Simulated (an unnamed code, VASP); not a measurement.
# Cross-check of SnS2 between VASP and the unnamed code

Aim: how closely do two programs agree when they are given the same cell, functional and k mesh? The cell is taken from a series of runs on this material, whose earlier steps may have relaxed, scaled, displaced or heated it; both programs get it as it stands.

Program: the unnamed code. Level of theory: plane waves, with VASP 6.6.1 beside it; LDA. Results are calculated unless marked as measured.

## Step 1: The structure

It takes space group P6_3mc (No. 186, hexagonal). Conventional cell: a = 3.630 Å, b = 3.630 Å, c = 11.432 Å, α = 90.00°, β = 90.00°, γ = 120.00°. Nearest to Sn lie 6 S at 2.56 Å. Nearest to S lie 3 Sn at 2.56 Å. Nearest to S lie 3 Sn at 2.56 Å. Farther neighbours and most contacts between anions are not listed.

As a file:

```cif
data_structure
_symmetry_space_group_name_H-M 'P6_3mc'
_symmetry_Int_Tables_number 186
_cell_length_a 3.6304
_cell_length_b 3.6304
_cell_length_c 11.4321
_cell_angle_alpha 90.000
_cell_angle_beta 90.000
_cell_angle_gamma 120.000
_cell_volume 130.49
loop_
_atom_site_label
_atom_site_type_symbol
_atom_site_symmetry_multiplicity
_atom_site_Wyckoff_symbol
_atom_site_fract_x
_atom_site_fract_y
_atom_site_fract_z
_atom_site_occupancy
Sn1 Sn 2 b 0.33333 0.66667 0.62511 1
S1 S 2 b 0.66667 0.33333 0.75331 1
S2 S 2 a 0.00000 0.00000 0.99659 1
```

## Step 2: VASP: zone-centre phonons, LDA

Second derivatives magnify differences that forces hide, and they need a tight electronic threshold.

Lines of VASP's logs that name or quote its potential files are left out.

INCAR reads:

```
SYSTEM = SnS2
PREC = Accurate
ENCUT = 500
EDIFF = 1E-08
NELM = 120
ISMEAR = 0
SIGMA = 0.01
LREAL = .FALSE.
ALGO = Normal
GGA = CA
NBANDS = 32
LORBIT = 11
LWAVE = .FALSE.
LCHARG = .FALSE.
ISIF = 2
IBRION = 8
LASPH = .TRUE.
GGA_COMPAT = .FALSE.
EFERMI = MIDGAP
KPAR = 2
```

POSCAR reads:

```
SnS2
1.0
    3.6304403904      0.0000000000      0.0000000000
   -1.8152201952      3.1440536050      0.0000000000
    0.0000000000      0.0000000000     11.4321138260
Sn S
2 4
Direct
    0.3333333333      0.6666666667      0.6251067084
    0.6666666667      0.3333333333      0.1251067084
    0.6666666667      0.3333333333      0.7533088437
    0.3333333333      0.6666666667      0.2533088437
    0.0000000000      0.0000000000      0.9965864479
    0.0000000000      0.0000000000      0.4965864479
```

KPOINTS reads:

```
Automatic mesh
0
Gamma
9 9 2
0 0 0
```

PAW data sets: Sn_d and S (LDA family, release 64).

Command:

```
$ mpirun -np 2 vasp_std
```

Numbers of over 12 decimals in the logs are rounded to 6 here.

Output:

```text
[banner, memory and clock lines left out]
running    2 mpi-ranks, on    1 nodes
 distrk:  each k-point on    1 cores,    2 groups
 distr:  one band on    1 cores,    1 groups

 POSCAR found type information on POSCAR SnS
 POSCAR found :  2 types and       6 ions
 LDA part: xc-table for (Slater(with rela. corr.)+CA(PZ))
 , standard interpolation
 POSCAR, INCAR and KPOINTS ok, starting setup
 FFT: planning ... GRIDC
 FFT: planning ... GRID_SOFT
 FFT: planning ... GRID
 WAVECAR not read
 entering main loop
       N       E                     dE             d eps       ncg     rms          rms(c)
DAV:   1     0.514013975241E+03    0.51401E+03   -0.23809E+04  1608   0.197E+03
DAV:   2     0.482402084833E+02   -0.46577E+03   -0.45248E+03  1592   0.542E+02
DAV:   3    -0.269592004437E+02   -0.75199E+02   -0.72953E+02  1848   0.177E+02
DAV:   4    -0.310347318108E+02   -0.40755E+01   -0.40438E+01  1864   0.446E+01
DAV:   5    -0.311799478161E+02   -0.14522E+00   -0.14514E+00  2184   0.858E+00    0.126E+01
DAV:   6    -0.302402600522E+02    0.93969E+00   -0.18388E+00  2184   0.126E+01    0.868E+00
DAV:   7    -0.301604158295E+02    0.79844E-01   -0.76591E-01  2168   0.482E+00    0.128E+00
DAV:   8    -0.301415105402E+02    0.18905E-01   -0.11755E-01  2168   0.287E+00    0.937E-01
DAV:   9    -0.301411908339E+02    0.31971E-03   -0.69173E-03  1960   0.450E-01    0.230E-01
DAV:  10    -0.301411260025E+02    0.64831E-04   -0.89862E-04  2256   0.271E-01    0.179E-01
DAV:  11    -0.301411118603E+02    0.14142E-04   -0.17712E-04  1856   0.747E-02    0.483E-02
DAV:  12    -0.301411111098E+02    0.75051E-06   -0.94564E-06  2088   0.203E-02    0.168E-02
DAV:  13    -0.301411106830E+02    0.42681E-06   -0.63371E-06  2240   0.224E-02    0.677E-03
DAV:  14    -0.301411106432E+02    0.39758E-07   -0.52010E-07  1952   0.534E-03    0.478E-03
DAV:  15    -0.301411106233E+02    0.19910E-07   -0.73160E-08  1824   0.187E-03    0.320E-03
DAV:  16    -0.301411106209E+02    0.23383E-08   -0.89693E-09  1264   0.678E-04
   1 F= -.30141111E+02 E0= -.30141111E+02  d E =0.000000E+00
 Linear response reoptimize wavefunctions to high precision
DAV:   1    -0.301411106207E+02    0.20373E-09   -0.37032E-09  1280   0.569E-04
DAV:   2    -0.301411106208E+02   -0.64574E-10   -0.12895E-09  1256   0.297E-04
DAV:   3    -0.301411106208E+02   -0.10004E-10   -0.38704E-10  1232   0.161E-04
 Linear response DOF=           6
 Linear response progress:
  Degree of freedom:   1/  6
       N       E                     dE             d eps       ncg     rms          rms(c)
RMM:   1    -0.209769447681E+00   -0.20977E+00    0.10514E+00  6414   0.120E+01
RMM:   2    -0.215242442336E+00   -0.54730E-02   -0.17026E-02  9373   0.804E-01    0.969E-02
RMM:   3    -0.215219974407E+00    0.22468E-04   -0.14675E-03 10424   0.206E-01    0.560E-02
RMM:   4    -0.214939093906E+00    0.28088E-03    0.27290E-06 10465   0.644E-02    0.184E-02
RMM:   5    -0.214902423347E+00    0.36671E-04   -0.20002E-05 10866   0.206E-02    0.630E-03
RMM:   6    -0.214909056779E+00   -0.66334E-05   -0.16054E-05 11283   0.779E-03    0.154E-03
RMM:   7    -0.214913730707E+00   -0.46739E-05   -0.79719E-06 11041   0.292E-03    0.587E-04
RMM:   8    -0.214915471609E+00   -0.17409E-05   -0.34725E-06 11542   0.139E-03    0.871E-05
RMM:   9    -0.214914604984E+00    0.86663E-06   -0.17157E-06 11294   0.657E-04    0.578E-05
RMM:  10    -0.214914534355E+00    0.70629E-07   -0.90737E-07 11399   0.400E-04    0.208E-05
RMM:  11    -0.214914401969E+00    0.13239E-06   -0.33707E-07 11606   0.277E-04    0.619E-06
RMM:  12    -0.214914357258E+00    0.44711E-07   -0.71342E-08 11771   0.213E-04    0.483E-06
RMM:  13    -0.214914372127E+00   -0.14869E-07   -0.90729E-08 11630   0.180E-04    0.279E-06
RMM:  14    -0.214914358516E+00    0.13611E-07   -0.41740E-08 11528   0.161E-04    0.107E-06
RMM:  15    -0.214914356463E+00    0.20529E-08   -0.40739E-08 11234   0.151E-04    0.105E-06
 first order change of Fermi-energy   0.14975E-04
 force on displaced ion       1 direction 1 :  -6.543   0.000  -0.000
 Linear response progress:
  Degree of freedom:   2/  6
       N       E                     dE             d eps       ncg     rms          rms(c)
RMM:   1    -0.236908641481E+00   -0.23691E+00    0.11436E+00  1916   0.126E+01
RMM:   2    -0.240927363011E+00   -0.40187E-02   -0.17589E-02  2761   0.784E-01    0.211E-01
RMM:   3    -0.239814750984E+00    0.11126E-02   -0.11022E-03  2964   0.240E-01    0.118E-01
RMM:   4    -0.239147314263E+00    0.66744E-03   -0.43755E-04  3059   0.105E-01    0.383E-02
RMM:   5    -0.238908106967E+00    0.23921E-03   -0.13759E-04  3111   0.513E-02    0.156E-02
RMM:   6    -0.238880726756E+00    0.27380E-04   -0.12735E-04  3025   0.204E-02    0.697E-03
RMM:   7    -0.238914810581E+00   -0.34084E-04   -0.15209E-05  3112   0.863E-03    0.964E-04
RMM:   8    -0.238918040981E+00   -0.32304E-05   -0.51474E-07  3197   0.286E-03    0.679E-04
RMM:   9    -0.238922173016E+00   -0.41320E-05    0.27667E-06  3246   0.982E-04    0.164E-04
RMM:  10    -0.238921798386E+00    0.37463E-06   -0.25310E-06  3174   0.518E-04    0.108E-04
RMM:  11    -0.238922057832E+00   -0.25945E-06   -0.30425E-06  3318   0.266E-04    0.521E-05
RMM:  12    -0.238922156130E+00   -0.98298E-07   -0.50764E-07  3348   0.185E-04    0.164E-05
[...]
RMM:  15    -0.101218234675E+00    0.24665E-09   -0.20477E-07  9610   0.159E-04    0.417E-07
RMM:  16    -0.101218234700E+00   -0.25519E-10   -0.20480E-07  9573   0.158E-04    0.303E-07
RMM:  17    -0.101218235136E+00   -0.43558E-09   -0.20845E-07  9646   0.158E-04    0.246E-07
RMM:  18    -0.101218234962E+00    0.17363E-09   -0.19853E-07  9674   0.158E-04    0.168E-07
RMM:  19    -0.101218235464E+00   -0.50211E-09   -0.19628E-07  9790   0.158E-04    0.907E-08
 first order change of Fermi-energy  -0.40758E-04
 force on displaced ion       3 direction 1 :  -4.291   0.000  -0.000
 Linear response progress:
  Degree of freedom:   4/  6
       N       E                     dE             d eps       ncg     rms          rms(c)
RMM:   1    -0.138002665330E+00   -0.13800E+00   -0.16260E-03  3471   0.161E+00
RMM:   2    -0.133413667576E+00    0.45890E-02   -0.39589E-03  2576   0.355E-01    0.178E-01
RMM:   3    -0.133320398854E+00    0.93269E-04   -0.66587E-04  2802   0.141E-01    0.755E-02
RMM:   4    -0.133364430340E+00   -0.44031E-04   -0.24227E-04  3021   0.666E-02    0.268E-02
RMM:   5    -0.133388449637E+00   -0.24019E-04   -0.90989E-05  2950   0.246E-02    0.869E-03
RMM:   6    -0.133377069959E+00    0.11380E-04   -0.17531E-05  3002   0.790E-03    0.232E-03
RMM:   7    -0.133379663791E+00   -0.25938E-05   -0.26810E-06  3006   0.242E-03    0.710E-04
RMM:   8    -0.133382967130E+00   -0.33033E-05   -0.19146E-06  3009   0.101E-03    0.299E-04
RMM:   9    -0.133384224658E+00   -0.12575E-05    0.16830E-06  3121   0.502E-04    0.149E-04
RMM:  10    -0.133384133188E+00    0.91469E-07    0.25681E-07  3167   0.297E-04    0.452E-05
RMM:  11    -0.133384139943E+00   -0.67542E-08   -0.17744E-06  3366   0.199E-04    0.213E-05
RMM:  12    -0.133384193479E+00   -0.53537E-07   -0.95089E-07  3257   0.167E-04    0.487E-06
RMM:  13    -0.133384212734E+00   -0.19255E-07   -0.84630E-07  3414   0.157E-04    0.210E-06
RMM:  14    -0.133384209720E+00    0.30140E-08   -0.58272E-07  3241   0.153E-04    0.735E-07
RMM:  15    -0.133384207768E+00    0.19523E-08   -0.69574E-07  3055   0.152E-04    0.290E-07
RMM:  16    -0.133384207917E+00   -0.14922E-09   -0.57442E-07  2792   0.151E-04    0.208E-07
RMM:  17    -0.133384204610E+00    0.33075E-08   -0.58314E-07  2789   0.151E-04    0.856E-08
 first order change of Fermi-energy  -0.28700E+00
 force on displaced ion       3 direction 3 :  -0.000   0.000 -10.251
 Linear response progress:
  Degree of freedom:   5/  6
       N       E                     dE             d eps       ncg     rms          rms(c)
RMM:   1    -0.101195122870E+00   -0.10120E+00    0.14852E-02 11524   0.154E+00
RMM:   2    -0.100485081819E+00    0.71004E-03   -0.30708E-03  8915   0.309E-01    0.125E-01
RMM:   3    -0.100874977008E+00   -0.38990E-03   -0.50886E-04 10300   0.104E-01    0.565E-02
RMM:   4    -0.101231409754E+00   -0.35643E-03   -0.63527E-05 10234   0.496E-02    0.131E-02
RMM:   5    -0.101266030638E+00   -0.34621E-04    0.31274E-06 10584   0.145E-02    0.690E-03
RMM:   6    -0.101246715493E+00    0.19315E-04   -0.76335E-07 10422   0.442E-03    0.258E-03
RMM:   7    -0.101261189895E+00   -0.14474E-04    0.93251E-08 10358   0.184E-03    0.794E-04
RMM:   8    -0.101260388593E+00    0.80130E-06   -0.14337E-06 11239   0.726E-04    0.152E-04
RMM:   9    -0.101259888590E+00    0.50000E-06    0.20969E-07 11186   0.294E-04    0.512E-05
RMM:  10    -0.101259951665E+00   -0.63075E-07   -0.12226E-07 11342   0.204E-04    0.804E-06
RMM:  11    -0.101259957201E+00   -0.55368E-08    0.28629E-07 11437   0.171E-04    0.360E-06
RMM:  12    -0.101259979692E+00   -0.22491E-07    0.41228E-08 10932   0.161E-04    0.310E-06
RMM:  13    -0.101259968176E+00    0.11516E-07    0.22563E-07 10575   0.158E-04    0.727E-07
RMM:  14    -0.101259966892E+00    0.12841E-08    0.16545E-07  9836   0.156E-04    0.569E-07
RMM:  15    -0.101259967130E+00   -0.23788E-09    0.18436E-07  9645   0.156E-04    0.372E-07
RMM:  16    -0.101259966840E+00    0.29012E-09    0.19055E-07  9615   0.155E-04    0.205E-07
RMM:  17    -0.101259967167E+00   -0.32762E-09    0.19933E-07  9712   0.155E-04    0.141E-07
RMM:  18    -0.101259967072E+00    0.95364E-10    0.18804E-07  9737   0.155E-04    0.121E-07
RMM:  19    -0.101259967556E+00   -0.48385E-09    0.18842E-07  9850   0.155E-04    0.114E-07
RMM:  20    -0.101259967476E+00    0.79694E-10    0.18095E-07  9829   0.155E-04    0.104E-07
RMM:  21    -0.101259967524E+00   -0.47740E-10    0.19097E-07  9900   0.155E-04    0.197E-07
RMM:  22    -0.101259967413E+00    0.11110E-09    0.18621E-07  9849   0.155E-04    0.733E-08
 first order change of Fermi-energy  -0.55524E-04
 force on displaced ion       5 direction 1 :  -3.956  -0.000  -0.000
 Linear response progress:
  Degree of freedom:   6/  6
       N       E                     dE             d eps       ncg     rms          rms(c)
RMM:   1    -0.138038820398E+00   -0.13804E+00   -0.22732E-03  3480   0.161E+00
RMM:   2    -0.133417734135E+00    0.46211E-02   -0.40634E-03  2568   0.354E-01    0.178E-01
RMM:   3    -0.133320694239E+00    0.97040E-04   -0.72766E-04  2821   0.141E-01    0.744E-02
RMM:   4    -0.133356880441E+00   -0.36186E-04   -0.22853E-04  3008   0.649E-02    0.269E-02
RMM:   5    -0.133384501492E+00   -0.27621E-04   -0.11276E-04  2946   0.249E-02    0.860E-03
RMM:   6    -0.133370204131E+00    0.14297E-04   -0.72776E-06  3004   0.801E-03    0.246E-03
RMM:   7    -0.133372957145E+00   -0.27530E-05    0.18408E-06  2983   0.241E-03    0.675E-04
RMM:   8    -0.133375402909E+00   -0.24458E-05    0.75751E-06  3059   0.937E-04    0.290E-04
RMM:   9    -0.133376903931E+00   -0.15010E-05    0.73082E-06  3103   0.467E-04    0.143E-04
RMM:  10    -0.133376864035E+00    0.39896E-07    0.59963E-06  3159   0.278E-04    0.404E-05
RMM:  11    -0.133376791577E+00    0.72458E-07    0.63815E-06  3337   0.183E-04    0.183E-05
RMM:  12    -0.133376814284E+00   -0.22707E-07    0.73287E-06  3274   0.151E-04    0.478E-06
RMM:  13    -0.133376838910E+00   -0.24627E-07    0.74718E-06  3426   0.142E-04    0.121E-06
RMM:  14    -0.133376841479E+00   -0.25688E-08    0.73983E-06  3177   0.138E-04    0.455E-07
RMM:  15    -0.133376834905E+00    0.65738E-08    0.74376E-06  2962   0.137E-04    0.233E-07
RMM:  16    -0.133376838308E+00   -0.34025E-08    0.73067E-06  2794   0.136E-04    0.149E-07
RMM:  17    -0.133376838833E+00   -0.52507E-09    0.73938E-06  2781   0.136E-04    0.990E-08
 first order change of Fermi-energy   0.20689E+00
 force on displaced ion       5 direction 3 :   0.000  -0.000 -10.104
 Linear response finished
```

(Part 1 of 2 ends here.)

[Lines on the potential files, build, host, timing and source positions are cut from VASP's logs without a mark.]

[Logs are printed without paths, hosts, clocks, repeated set-up lines and the standing remarks that a program may print on its own settings, such as how far it seeks lower states.]

[Hosts, paths, dates, database ids (printed as entryN), source tags and the programs' standing remarks are cut or masked in the printed files.]

[VASP runs that did not converge can be left out without a line of their own.]
